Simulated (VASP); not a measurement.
# Gap of SnSO, level by level, part 3 of 3

How does the gap of SnSO depend on the functional? The cell is invented: it takes the structure of a Materials Project entry for SnSeS (space group 156 there), with some of its atoms replaced by other elements, volume scaled by an estimate. It may not be a known or stable phase. LASPH is on for some levels and off for others; the table marks which.

VASP 6.6.1, plane waves and PAW; the level of theory is named at each step.

So far, least gap on mesh and path (eV): step 4 (bands, level PBE, k 5×5×3) 0.517; step 11 (bands, level BLYP, k 5×5×3) 0.488; step 12 (bands, level r2SCANh, k 5×5×3) 1.41; step 14 (bands, level PBE-EpsX, k 5×5×3) 1.60; step 15 (bands, level HSE03, k 5×5×3) 1.17. The relaxed cell has a = 3.467, c = 5.958 Å (conventional setting).

**16. Bands with PBE + SOC (continued)**

The electronic bands at the labelled points (eV, zero at the valence-band top; v1 is the highest filled band, c1 the lowest empty one):

```csv
point,v4,v3,v2,v1,c1,c2,c3,c4
Γ,-0.10,-0.10,-0.01,-0.01,0.49,0.49,4.61,4.61
0.53 of the way,-1.11,-1.10,-0.46,-0.46,2.15,2.17,4.22,4.43
M,-1.21,-1.21,-0.70,-0.70,1.88,1.88,4.85,4.85
0.47 of the way,-1.37,-1.35,-1.15,-1.15,2.42,2.44,5.74,5.82
K,-1.59,-1.57,-1.16,-1.16,2.87,2.88,6.11,6.44
0.47 of the way,-1.39,-1.38,-0.88,-0.87,2.48,2.50,4.74,4.96
Γ,-0.10,-0.10,-0.01,-0.01,0.49,0.49,4.61,4.61
0.53 of the way,-0.09,-0.09,0.00,0.00,0.94,0.94,4.58,4.58
A,-0.09,-0.09,0.00,0.00,1.27,1.27,4.53,4.53
0.47 of the way,-1.53,-1.53,-0.42,-0.42,2.24,2.25,4.62,4.86
L,-1.21,-1.21,-0.74,-0.74,1.75,1.75,4.88,4.88
0.47 of the way,-1.21,-1.18,-1.05,-1.04,2.31,2.33,5.78,5.88
H,-1.33,-1.30,-0.92,-0.92,2.90,2.91,5.58,5.86
0.47 of the way,-1.48,-1.46,-0.97,-0.96,2.52,2.53,5.28,5.57
A,-0.09,-0.09,0.00,0.00,1.27,1.27,4.53,4.53
jump to L,-1.21,-1.21,-0.74,-0.74,1.75,1.75,4.88,4.88
0.47 of the way,-1.19,-1.19,-0.72,-0.72,1.80,1.80,4.83,4.87
M,-1.21,-1.21,-0.70,-0.70,1.88,1.88,4.85,4.85
jump to K,-1.59,-1.57,-1.16,-1.16,2.87,2.88,6.11,6.44
0.47 of the way,-1.47,-1.45,-1.05,-1.05,2.89,2.89,5.88,6.19
H,-1.33,-1.30,-0.92,-0.92,2.90,2.91,5.58,5.86
```

Of the projections kept (Sn, S, O), the largest for each band there; the rest of the weight can lie on other orbitals:

```csv
point,v4,v3,v2,v1,c1,c2,c3,c4
Γ,S 0.86,S 0.86,S 0.87,S 0.87,Sn 0.51,Sn 0.51,Sn 0.61,Sn 0.61
M,S 0.47,S 0.47,S 0.69,S 0.69,Sn 0.55,Sn 0.55,Sn 0.67,Sn 0.67
K,O 0.68,O 0.67,S 0.63,S 0.63,Sn 0.44,Sn 0.44,Sn 0.59,Sn 0.63
Γ,S 0.86,S 0.86,S 0.87,S 0.87,Sn 0.51,Sn 0.51,Sn 0.61,Sn 0.61
A,S 0.86,S 0.86,S 0.87,S 0.87,Sn 0.54,Sn 0.54,Sn 0.57,Sn 0.57
L,S 0.47,S 0.47,S 0.69,S 0.69,Sn 0.52,Sn 0.52,Sn 0.60,Sn 0.60
```

The gap is 0.49 eV, indirect, from A to Γ. The direct gap lies only 0.008 eV higher. Against PBE that is -0.02 eV, on another mesh; this run took 3.2 times the core time.

**17. Bands with r2SCAN + SOC**

This step: r2SCAN, spin-orbit coupling; plane waves and PAW (Sn_d, S, O); invented cell (VASP 6.6.1).

INCAR reads:

```
SYSTEM = SnSO
PREC = Accurate
ENCUT = 520
EDIFF = 1E-06
NELM = 100
ISMEAR = 0
SIGMA = 0.02
LREAL = .FALSE.
ALGO = Normal
METAGGA = R2SCAN
LASPH = .TRUE.
LNONCOLLINEAR = .TRUE.
MAGMOM = 0 0 0 0 0 0 0 0 0
NBANDS = 38
GGA_COMPAT = .FALSE.
LSORBIT = .TRUE.
LORBIT = 11
LWAVE = .FALSE.
LCHARG = .FALSE.
KPAR = 4
```

POSCAR reads:

```
SnSO
1.0
    3.4671176086      0.0000000000      0.0000000000
   -1.7335588043      3.0026124474      0.0000000000
    0.0000000000      0.0000000000      5.9579538463
Sn S O
1 1 1
Direct
    0.3333333300      0.6666666700      0.9673317131
    0.6666666700      0.3333333300      0.2244465511
    0.0000000000      0.0000000000      0.8082227358
```

KPOINTS reads:

```
Automatic mesh
0
Gamma
7 7 4
0 0 0
```

KPOINTS_OPT reads:

```
Line mode
16
Line-mode
Reciprocal
  0.00000000   0.00000000   0.00000000 GAMMA
  0.50000000   0.00000000   0.00000000 M

  0.50000000   0.00000000   0.00000000 M
  0.33333333   0.33333333   0.00000000 K

  0.33333333   0.33333333   0.00000000 K
  0.00000000   0.00000000   0.00000000 GAMMA

  0.00000000   0.00000000   0.00000000 GAMMA
  0.00000000   0.00000000   0.50000000 A

  0.00000000   0.00000000   0.50000000 A
  0.50000000   0.00000000   0.50000000 L

  0.50000000   0.00000000   0.50000000 L
  0.33333333   0.33333333   0.50000000 H

  0.33333333   0.33333333   0.50000000 H
  0.00000000   0.00000000   0.50000000 A

  0.50000000   0.00000000   0.50000000 L
  0.50000000   0.00000000   0.00000000 M

  0.33333333   0.33333333   0.00000000 K
  0.33333333   0.33333333   0.50000000 H
```

The projector-augmented-wave data sets are Sn_d, S and O (PBE family, release 64).

Run with:

```sh
$ mpirun -np 4 vasp_ncl
```

Wall time 17 min (4 MPI ranks of AMD EPYC 7R43, shared host).

The run was cut off at its time limit.

More ranks or a longer limit would be the way on.

**18. The ladder as a table**

This step: ladder of functionals on one cell; plane waves and PAW; invented cell (VASP 6.6.1).

This step runs nothing: it gathers the runs above.

A gap of 0 means none; cost is the wall time of each run, as given at its step, times its ranks, without the set-up around it; LASPH differs between rows, which moves results and costs too. Results by level, by row:

```csv
level,gap (eV),least direct gap (eV),pressure (GPa),cost (core minutes),LASPH
PBE,0.517,0.526,0.06,4.33,off
LDA,0.352,0.361,-5,3.53,off
PBEsol,0.441,0.45,-2.97,3.27,off
r2SCAN,0.841,0.849,-3.22,8.67,on
TB-mBJ,1.804,1.809,-,5.27,on
HSE06,1.38,1.389,-,49,on
BLYP,0.488,0.496,3.9,1.87,off
r2SCANh,1.407,1.415,-,49.5,on
PBE-EpsX,1.602,1.61,-,104,on
HSE03,1.171,1.179,-,60.9,on
PBE + SOC,0.493,0.5,-0.03,13.7,on
```

**19. What came out**

```yaml
gap_pbe: 0.517 eV
gap_lda: 0.352 eV
gap_pbesol: 0.441 eV
gap_r2scan: 0.841 eV
gap_tb_mbj: 1.80 eV
gap_hse06: 1.38 eV
gap_blyp: 0.488 eV
gap_r2scanh: 1.41 eV
gap_pbe_epsx: 1.60 eV
gap_hse03: 1.17 eV
gap_pbe_soc: 0.493 eV
```

**Reading.** For SnSO, without spin-orbit coupling, the functional decides between a gap of 0.352 eV (LDA) and 1.80 eV (TB-mBJ), while across these levels the cost spans a factor of 55. HSE06 moves the gap by +0.86 eV from PBE, at about 11 times the core time, though on fewer points of the path. On r2SCAN the gap grows with the share of exact exchange: 0.84 eV at none, 1.41 eV at 0.10. Spin-orbit coupling changes the PBE gap by -0.02 eV (the two runs use different meshes). Adding the spin-orbit shift of PBE (-0.02 eV) to levels run without it gives estimates of 1.78 eV for TB-mBJ, 1.36 eV for HSE06, 1.38 eV for r2SCANh and 1.58 eV for PBE-EpsX; the shift need not carry over unchanged. TB-mBJ lands +0.42 eV from HSE06 at 11 % of its cost. All levels use one geometry, and one mesh but for spin-orbit runs, kept coarse to afford the hybrids, so no gap here is fully converged. Costs come from a shared host, and the hybrids use PRECFOCK = Fast. Not obtained: r2SCAN + SOC, because the run hit its time limit. These are single-particle gaps of a static lattice, without excitons or temperature. The bonds form layers, and the cell was relaxed without a dispersion term, so their spacing and the gaps that depend on it are unreliable. LASPH is on for some levels and off for others, so differences between them are not the functional's alone. The spin-orbit shifts include the switch to LASPH. Nothing here tests the cell against competing phases.

[Lines on the potential files, build, host, timing and source positions are cut from VASP's logs without a mark.]

[Logs are printed without paths, hosts, clocks, repeated set-up lines and the standing remarks that a program may print on its own settings, such as how far it seeks lower states.]

[Hosts, paths, dates, database ids (printed as entryN), source tags and the programs' standing remarks are cut or masked in the printed files.]

[A measured line is paired with the nearest computed mode of its activity, which favours agreement.]

[In band tables of VASP the shares of atoms and orbitals are scaled to a sum of 1 inside the atoms' spheres.]
